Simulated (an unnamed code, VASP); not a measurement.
# Cross-check of Li2O between VASP and the unnamed code

Aim: how closely do two programs agree when they are given the same cell, functional and k mesh? The cell is taken from a series of runs on this material, whose earlier steps may have relaxed, scaled, displaced or heated it; both programs get it as it stands.

Main program and level: unnamed code; plane waves, with VASP 6.6.1 beside it; HSE06.

**1. The starting structure**

The cell holds 81 atoms: 54 Li and 27 O. Its edges and angles: a = 9.716 Å, b = 9.716 Å, c = 9.716 Å, α = 60.0°, β = 60.0°, γ = 60.0°. It derives from Li2O (Li2O (Fm-3m)). Nearest the centre at fractional (0.667, 0.333, 0.667): O78 at 0.00 Å, Li46 at 1.98 Å, Li30 at 1.98 Å, Li27 at 1.98 Å, Li42 at 1.98 Å, Li39 at 1.98 Å, Li23 at 1.98 Å, Li21 at 1.99 Å.

Coordinates:

```
Li O
1.0
     0.00000    6.86995    6.86995
     6.86995    0.00000    6.86995
     6.86995    6.86995    0.00000
Li O
54 27
Cartesian
  3.4327 3.4331 3.4319
  1.1500 1.1504 1.1493
  5.7225 5.7229 3.4318
  3.4399 3.4406 1.1494
  8.0124 8.0130 3.4318
  5.7303 5.7307 1.1494
  5.7223 3.4332 5.7217
  3.4399 1.1507 3.4393
  8.0123 5.7230 5.7216
  5.7300 3.4407 3.4392
  10.3026 8.0133 5.7218
  8.0197 5.7307 3.4392
  8.0123 3.4330 8.0118
  5.7301 1.1508 5.7293
  10.3026 5.7231 8.0119
  8.0198 3.4405 5.7291
  12.5925 8.0131 8.0118
  10.3099 5.7307 5.7292
  3.4326 5.7230 5.7220
  1.1500 3.4407 3.4396
  5.7226 8.0130 5.7220
  3.4400 5.7306 3.4395
  8.0125 10.3030 5.7222
  5.7299 8.0205 3.4393
  5.7224 5.7231 8.0117
  3.4399 3.4408 5.7292
  8.0125 8.0132 8.0118
  5.7298 5.7307 5.7291
  10.3023 10.3031 8.0118
  8.0199 8.0207 5.7292
  8.0125 5.7232 10.3018
  5.7297 3.4407 8.0192
  10.3024 8.0130 10.3018
  8.0199 5.7307 8.0194
  12.5924 10.3030 10.3017
  10.3100 8.0209 8.0194
  3.4325 8.0129 8.0118
  1.1501 5.7306 5.7292
  5.7226 10.3030 8.0118
  3.4400 8.0204 5.7291
  8.0125 12.5928 8.0119
  5.7300 10.3105 5.7293
  5.7226 8.0132 10.3017
  3.4400 5.7306 8.0188
  8.0125 10.3031 10.3015
  5.7300 8.0207 8.0189
  10.3024 12.5929 10.3014
  8.0198 10.3105 8.0190
  8.0126 8.0129 12.5916
  5.7300 5.7306 10.3092
  10.3024 10.3029 12.5915
  8.0200 8.0207 10.3092
  12.5927 12.5930 12.5917
  10.3099 10.3104 10.3091
  6.8712 0.0019 6.8705
  9.1611 2.2918 6.8705
  11.4513 4.5819 6.8705
  2.2911 0.0018 2.2905
  4.5813 2.2919 2.2907
  6.8712 4.5819 2.2905
  4.5814 0.0020 4.5805
  6.8712 2.2918 4.5805
  9.1611 4.5818 4.5803
  6.8711 2.2918 9.1604
  2.2912 4.5819 2.2907
  11.4513 6.8719 9.1605
  2.2912 2.2919 4.5806
  4.5813 4.5819 4.5805
  6.8712 6.8718 4.5804
  4.5813 2.2919 6.8705
  6.8711 4.5818 6.8705
  9.1612 6.8719 6.8705
  0.0013 4.5819 4.5806
  9.1612 6.8718 11.4504
  11.4512 9.1618 11.4503
  2.2913 4.5819 6.8705
  4.5812 6.8718 6.8705
  6.8713 9.1619 6.8705
  4.5812 4.5818 9.1604
  6.8712 6.8719 9.1606
  9.1612 9.1619 9.1605
```

**2. VASP: single point, HSE06**

A single point takes one fixed geometry, so differences don't come from the geometry; what else differs is listed under the comparison.

Lines of VASP's logs that name or quote its potential files are left out.

The run reads the wave functions of an earlier VASP run, which isn't shown here.

Input file INCAR:

```
SYSTEM = Li2O
PREC = Accurate
ENCUT = 650
EDIFF = 1E-06
NELM = 100
ISMEAR = 0
SIGMA = 0.01
LREAL = Auto
ALGO = Normal
LHFCALC = .TRUE.
AEXX = 0.25
GGA = PE
HFSCREEN = 0.208
LASPH = .TRUE.
NBANDS = 218
PRECFOCK = Fast
LORBIT = 11
LWAVE = .FALSE.
LCHARG = .FALSE.
ISIF = 2
```

Input file POSCAR:

```
Li2O
1.0
    0.0000000000      6.8699506321      6.8699506321
    6.8699506321      0.0000000000      6.8699506321
    6.8699506321      6.8699506321      0.0000000000
Li O
54 27
Direct
    0.2498019410      0.2497465001      0.2499205502
    0.0836783576      0.0836151576      0.0837783037
    0.2498052201      0.2497390686      0.5832352386
    0.0836981688      0.0836052594      0.4171141556
    0.2498104023      0.2497268061      0.9165731205
    0.0836876255      0.0836248682      0.7504795301
    0.2498208554      0.5830324171      0.2499153812
    0.0837041442      0.4169197273      0.0837983457
    0.2498054692      0.5830386105      0.5832483201
    0.0836912737      0.4169291584      0.4171445093
    0.2498212071      0.5830509838      0.9166068029
    0.0837046569      0.4169034942      0.7504603290
    0.2498185283      0.9163949982      0.2498910512
    0.0836957887      0.7502660351      0.0838207663
    0.2498188024      0.9164072622      0.5832481277
    0.0836865457      0.7502484739      0.4171215639
    0.2498155579      0.9163988593      0.9165768342
    0.0836917031      0.7502558219      0.7504701496
    0.5831561940      0.2497490058      0.2498992592
    0.4170508143      0.0836159005      0.0837825059
    0.5831563507      0.2497521142      0.5832347113
    0.4170447381      0.0836147042      0.4171151112
    0.5831724129      0.2497600477      0.9165439146
    0.4170284313      0.0836049917      0.7504469442
    0.5831500285      0.5830518719      0.2499116788
    0.4170367502      0.4169090088      0.0838091857
    0.5831549825      0.5830513712      0.5832591654
    0.4170351359      0.4169011020      0.4171305273
    0.5831604560      0.5830452571      0.9165679164
    0.4170363493      0.4169211605      0.7504725265
    0.5831631286      0.9163883558      0.2499172871
    0.4170471039      0.7502401164      0.0837811505
    0.5831463376      0.9163915648      0.5832391567
    0.4170442707      0.7502641097      0.4171184170
    0.5831357255      0.9163927150      0.9165780507
    0.4170513807      0.7502586274      0.7504783875
    0.9164679001      0.2497429912      0.2499036660
    0.7503498232      0.0836072647      0.0838028702
    0.9164716077      0.2497406101      0.5832506402
    0.7503345119      0.0836053864      0.4171306234
    0.9164648312      0.2497528647      0.9165627723
    0.7503542080      0.0836077896      0.7504630436
    0.9164700909      0.5830568135      0.2499373124
    0.7503240094      0.4168981643      0.0838303567
    0.9164592130      0.5830355876      0.5832694016
    0.7503379754      0.4169066288      0.4171634324
    0.9164515627      0.5830350579      0.9165915215
    0.7503438852      0.4169080997      0.7504658784
    0.9164466972      0.9164045272      0.2499182447
    0.7503485281      0.7502687030      0.0838045972
    0.9164535117      0.9163829030      0.5832509734
    0.7503622248      0.7502543165      0.4171436045
    0.9164567381      0.9164094458      0.9166049888
    0.7503382685      0.7502640106      0.7504612752
    0.0000904085      0.9999907160      0.0001895117
    0.0000880920      0.9999891821      0.3335082939
    0.0000823869      0.9999982161      0.6668668106
    0.0000877177      0.3333217149      0.0001813437
    0.0000903424      0.3333428253      0.3335181822
    0.0000824715      0.3333292964      0.6668594385
    0.0000843936      0.6666665417      0.0002031744
    0.0000833541      0.6666597994      0.3335165270
    0.0000755943      0.6666426476      0.6668600273
    0.3334158031      0.9999919379      0.0001799079
    0.3334340010      0.0000025391      0.3335099980
    0.3334156715      0.9999999045      0.6668700955
    0.3334244124      0.3333271141      0.0001904854
    0.3334149537      0.3333275638      0.3335260207
    0.3334106895      0.3333162714      0.6668641072
    0.3334130398      0.6666653153      0.0001930479
    0.3334158920      0.6666599900      0.3335114913
    0.3334220353      0.6666593965      0.6668620245
    0.6667540181      0.0000006026      0.0001910645
    0.6667510813      0.9999911546      0.3335227170
    0.6667351047      0.9999889072      0.6668670559
    0.6667509547      0.3333280206      0.0001910091
    0.6667467540      0.3333267702      0.3335232545
    0.6667520780      0.3333321930      0.6668672553
    0.6667452414      0.6666616317      0.0001866074
    0.6667611956      0.6666675819      0.3335199314
    0.6667555950      0.6666568286      0.6668569383
```

Input file KPOINTS:

```
Automatic mesh
0
Gamma
1 1 1
0 0 0
```

The projector-augmented-wave data sets are Li_sv and O (PBE family, release 64).

Started as:

```
$ export OMP_NUM_THREADS=3
$ mpirun -np 1 vasp_gam
```

Numbers of over 12 decimals in the logs are rounded to 6 here.

Output:

```text
[banner, memory and clock lines left out]
running    1 mpi-ranks, on    1 nodes
[...]
Offloading initialized ...    1 GPUs detected
[...]
LDA part: xc-table for (Slater+PW92), standard interpolation
 found WAVECAR, reading the header
 POSCAR, INCAR and KPOINTS ok, starting setup
[...]
reading WAVECAR
 the WAVECAR file was read successfully
 initial charge from wavefunction
 entering main loop
       N       E                     dE             d eps       ncg     rms          rms(c)
DAV:   1    -0.450905562741E+03   -0.45091E+03   -0.79970E+00   480   0.915E+00    0.169E+00
DAV:   2    -0.450982882964E+03   -0.77320E-01   -0.52172E-01   608   0.142E+00    0.111E+00
DAV:   3    -0.450960911968E+03    0.21971E-01   -0.28699E-02   568   0.393E-01    0.718E-01
DAV:   4    -0.450955323012E+03    0.55890E-02   -0.55093E-03   590   0.141E-01    0.466E-01
[...]
DAV:  12    -0.450952457785E+03   -0.28486E-05   -0.14707E-06   352   0.375E-03    0.723E-03
DAV:  13    -0.450952459454E+03   -0.16687E-05   -0.85351E-07   320   0.264E-03    0.455E-03
DAV:  14    -0.450952460365E+03   -0.91084E-06   -0.52892E-07   280   0.186E-03
   1 F= -.45095246E+03 E0= -.45095246E+03  d E =-.627781E-60
```

OUTCAR, selected parts (step 2):

```text
  FREE ENERGIE OF THE ION-ELECTRON SYSTEM (eV)
  ---------------------------------------------------
  free  energy   TOTEN  =      -450.9524603649 eV

  energy  without entropy=     -450.9524603649  energy(sigma->0) =     -450.95246036
```

The run ends at a pressure of -1.10 GPa, with forces up to 0.050 eV/Å.

**3. The unnamed code: single point, HSE06**

The unnamed code runs on its default PAW (the set named soft_2) files.

The same cell, functional and mesh now go to the unnamed code.

Input file input.yaml:

```yaml
crystal:
  checkpoint: "../qp1_M1_trap.hrelax.run"
  host: checkpoint
basis:
  ecutwfc: 420
  xc_grid: 2
hamiltonian:
  xc: hse06
kpoints:
  mp_grid: { grid: [1, 1, 1] }
scf:
  occupations: { method: fixed }
  max_iter: 60
output:
  forces: true
  charged_corrections:
    epsilon: 2.94
    static_epsilon: 7.46
    defect_position: [0.666667, 0.333333, 0.666667]
  eigenvalues: true
  eigenstates: { localisation: true }
  populations: true
checkpoint:
  write: "../qp1_M1_trap.hyb.at_q0.run"
  compress: false
  write_wavefunctions: false
  write_every: 100000
```

Started as:

```
$ dft run input.yaml --threads 8 --pin off --max-ram 17899MiB --backend cpu --events-out ev --progress --plain --runs-dir out
```

Output:

```text
Warning: at least one further symmetry operation maps every atom of the structure, as the run holds it, onto an atom to within 2.21e-5 (fractional), and is not used: no operation is sought that the atoms, as the run holds them, miss by more than 2.00e-5, twice crystal.symmetry.tolerance (1.0e-5). The run uses 1 unitary operations. The run imposes no operation that its atoms and lattice do not hold. Figures that only  [...]
crystal.checkpoint: the structure is that of <dir>, a `relax` run, at its step 11: its result, under hse06 at a charge of 1 e; 81 atoms read, 0 with a starting moment; this deck's charge is 0 e; the starting moments of 1 of its atoms are not taken as saved; no density is read with it (checkpoint.read); crystal.structure_sha256 for this input is
exact exchange: scf.exx.singularity resolves to wigner_seitz, which cuts the screened interaction at the faces of the exchange supercell's Wigner-Seitz cell, so that each pair interacts once, at the shortest of its separations (the periodic images that this leaves out come, for a point-like exchange hole, to about 0.019 eV on a filled level). The cut falls within the interaction's reach, and what an exchange supercel [...]
Engine: dft, aarch64-unknown-linux-gnu
Pseudopotentials: kind: paw
Pseudopotential: Li, paw, valence charge 3, recommended cutoff 420 eV (normal), Li.paw
Pseudopotential: O, paw, valence charge 6, recommended cutoff 420 eV (normal), O.paw
Functional definition: HSE06
  parameter a = 0.25
  parameter omega = 0.11/bohr
  exchange = pbe_x - a*pbe_x_sr(omega) + a*exact_x_sr(omega)
  correlation = pbe_c
davidson cushion auto → on  (no smearing: the cushion is to keep the highest requested band from converging to the state above it; pin scf.eigensolver.cushion to override)
Crystal: 81 atoms, lattice volume = 648.471 Å³
Basis set: ecut = 420 eV, 12627 PW (Γ), exchange–correlation on 144×144×144 points (8 copies of the dense FFT grid, shifted against one another)
Bands: 243, of which v1, the nominal top of the filled ones, is band 162 counted from 1 (161 counted from 0)
Symmetry: 1 space group operations
Space group: P1 (ITA 1), of the structure as read, at distance tolerance 8.7e-5 Å
k-points: 1
Non-local potential: Li, projectors of the file, l = 0: 3, l = 1: 2, l = 2: 1
Non-local potential: O, projectors of the file, l = 0: 2, l = 1: 2, l = 2: 1
PAW form: soft (Blöchl's): semilocal exchange-correlation on the pseudo side does not see the compensation charge
PAW frozen core: O, regenerated for the run's functional, and the local potential with it (the file was generated under x = pbe(κ = 0.804, μ = 0.219515), c = pbe(β = 0.066725))
PAW one-centre angular grid: Li, 110 points (default); XC on 96 Gauss nodes
PAW one-centre angular grid: O, 110 points (default); XC on 96 Gauss nodes
Initial density: superposition of atomic densities (neutral atoms: chi_scale 0, normalization atom), corrected by the library's trained network
Initial wavefunctions: pseudopotential atomic-orbital guess
Functional: x = pbe(κ = 0.804, μ = 0.219515), c = pbe(β = 0.066725), warm-up for x = pbe(κ = 0.804, μ = 0.219515) + 0.25 (exact − pbe) at short range (hse, ω = 0.207870 Å⁻¹), c = pbe(β = 0.066725); HSE06 as pw.x's `hse` composes it (authors' and Libxc's form: `xc: wpbeh`)
SCF iter   1: F=—  HF=-26455.463836 eV  |F-HF|=—  |Δ(HF+E_count)|=         —  Δρ=8.93e-4  dr2=4.57e-3  ethr=1.77e-3  ⟨swp⟩=14.0  Hψ=1282  notcnv=0
[...]
Σ components = -26454.772067   (vs F -26454.772067, Δ=3.64e-12)
--- Forces (eV/Å), atoms counted from 1 ---
  atom   1  Li     0.02626555     0.02790057     0.02672315
  atom   2  Li    -0.02777341    -0.02653043    -0.02787925
  atom   3  O      0.00180262    -0.00124546     0.00018388
  atom   4  Li     0.02699926     0.02865032     0.02672517
  atom   5  Li    -0.02740671    -0.02693146    -0.02816870
  atom   6  O      0.00192976    -0.00060537    -0.00032202
  atom   7  Li     0.02720192     0.02839808     0.02699143
  atom   8  Li    -0.02913233    -0.02756159    -0.02868129
  atom   9  O     -0.00002294    -0.00161025     0.00033815
  atom  10  Li     0.02834644     0.02712608     0.02825914
  atom  11  Li    -0.02652608    -0.02859962    -0.02671760
  atom  12  O      0.00093882    -0.00037269    -0.00084963
  atom  13  Li     0.02817062     0.02755333     0.02839987
  atom  14  Li    -0.02752112    -0.02855474    -0.02716045
  atom  15  O      0.00001141     0.00002437    -0.00195521
  atom  16  Li     0.02751303     0.02597524     0.02752469
  atom  17  Li    -0.02607611    -0.02795157    -0.02676361
  atom  18  O      0.00000690    -0.00066019    -0.00047411
  atom  19  Li     0.02735661     0.02768740     0.02717771
  atom  20  Li    -0.02814667    -0.02877294    -0.02749011
  atom  21  O     -0.00086659    -0.00041652    -0.00111404
  atom  22  Li     0.02729924     0.02769596     0.02647493
  atom  23  Li    -0.02696837    -0.02750413    -0.02667558
  atom  24  O      0.00084048     0.00104113    -0.00090755
[...]
atom  74  Li    -0.02821648    -0.02713328    -0.02661707
  atom  75  O     -0.00059630     0.00058655    -0.00098622
  atom  76  Li     0.02718680     0.02862495     0.02852120
  atom  77  Li    -0.02780604    -0.02798518    -0.02708956
  atom  78  O     -0.00015521     0.00041791    -0.00182506
  atom  79  Li     0.02550722     0.02817588     0.02771531
  atom  80  Li    -0.02731096    -0.02662874    -0.02677353
  atom  81  O     -0.00030766     0.00007224    -0.00073875
  max |Σ_I F_I| component: 5.26e-5 eV/Å
--- Band table (eV) ---
  k-point 0: bands = [... 158 lower, 1.5401, 1.8933, 1.8935, 1.9186, 9.0326, 9.3667, 9.3668, 9.3668, ... 77 higher]
--- Löwdin populations: 81 sites ---
  site symbol       q [e]
     0     Li      2.2614
     1     Li      2.2614
     2      O      7.3234
     3     Li      2.2614
     4     Li      2.2614
     5      O      7.3234
     6     Li      2.2614
     7     Li      2.2614
     8      O      7.3234
     9     Li      2.2614
    10     Li      2.2614
    11      O      7.3234
    12     Li      2.2614
    13     Li      2.2614
    14      O      7.3234
    15     Li      2.2614
    16     Li      2.2614
    17      O      7.3235
    18     Li      2.2614
    19     Li      2.2614
    20      O      7.3234
    21     Li      2.2614
    22     Li      2.2614
    23      O      7.3234
[...]
73     Li      2.2614
    74      O      7.3234
    75     Li      2.2614
    76     Li      2.2614
    77      O      7.3234
    78     Li      2.2614
    79     Li      2.2614
    80      O      7.3235
  spilling = 0.012808 (of n_electrons = 324.000000)
```

Run time: 27 s. Hardware: 8 threads of Arm Neoverse V2, shared host; peak memory 1.7 GiB.

**4. Differences**

Known differences besides the potentials themselves: exact exchange at q = 0 is treated differently, which shows on coarse meshes; VASP keeps PBE cores, the unnamed code makes them for the functional; fixed occupations in the unnamed code, narrow Gaussian smearing in VASP; the cutoff is 420 eV in the unnamed code and 650 eV in VASP (PREC = Accurate, projectors in real space); VASP takes a coarser grid for exact exchange (PRECFOCK = Fast). Total energies have different zeros and are not compared.

The two programs side by side:

| quantity | unnamed code | VASP | difference |
| --- | --- | --- | --- |
| gap on the k mesh (eV) | 7.114 | 7.122 | -0.008 |

Forces on 10 of the 81 atoms, those with the largest forces and the largest differences (eV/Å; atoms numbered as in POSCAR):

| atom | unnamed code x, y, z | VASP x, y, z |
| --- | --- | --- |
| Li6 | -0.029, -0.028, -0.029 | -0.030, -0.028, -0.030 |
| Li10 | -0.028, -0.029, -0.027 | -0.028, -0.029, -0.029 |
| Li14 | -0.028, -0.029, -0.027 | -0.029, -0.029, -0.029 |
| Li20 | -0.027, -0.028, -0.028 | -0.028, -0.028, -0.029 |
| Li22 | -0.028, -0.028, -0.029 | -0.028, -0.028, -0.030 |
| Li36 | -0.027, -0.029, -0.028 | -0.028, -0.030, -0.030 |
| Li38 | -0.028, -0.028, -0.027 | -0.029, -0.028, -0.029 |
| O61 | -0.001, 0.000, -0.001 | 0.001, 0.001, 0.000 |
| O66 | -0.001, -0.001, 0.001 | 0.001, 0.001, 0.002 |
| O78 | -0.001, -0.001, 0.000 | 0.001, 0.001, 0.001 |

The forces differ by 1.0 meV/Å r.m.s., which is 4.6 % of the r.m.s. force of 0.023 eV/Å (both taken over all components). A gap on the mesh is an upper bound, since the band edges may lie between its points.

**5. Summary of results**

```
difference in gap on the k mesh (single point, HSE06) : -0.0085 eV
```

In words: The difference in gap on the k mesh is -0.0085 eV (single point, HSE06), within the 0.08 eV picked in this series as the mark of a large difference. Such differences can come from data sets, numerical settings and the points named under the comparisons, not from the functional's error against experiment.

[Lines on the potential files, build, host, timing and source positions are cut from VASP's logs without a mark.]

[Logs are printed without paths, hosts, clocks, repeated set-up lines and the standing remarks that a program may print on its own settings, such as how far it seeks lower states.]

[Hosts, paths, dates, database ids (printed as entryN), source tags and the programs' standing remarks are cut or masked in the printed files.]

[VASP runs that did not converge can be left out without a line of their own.]
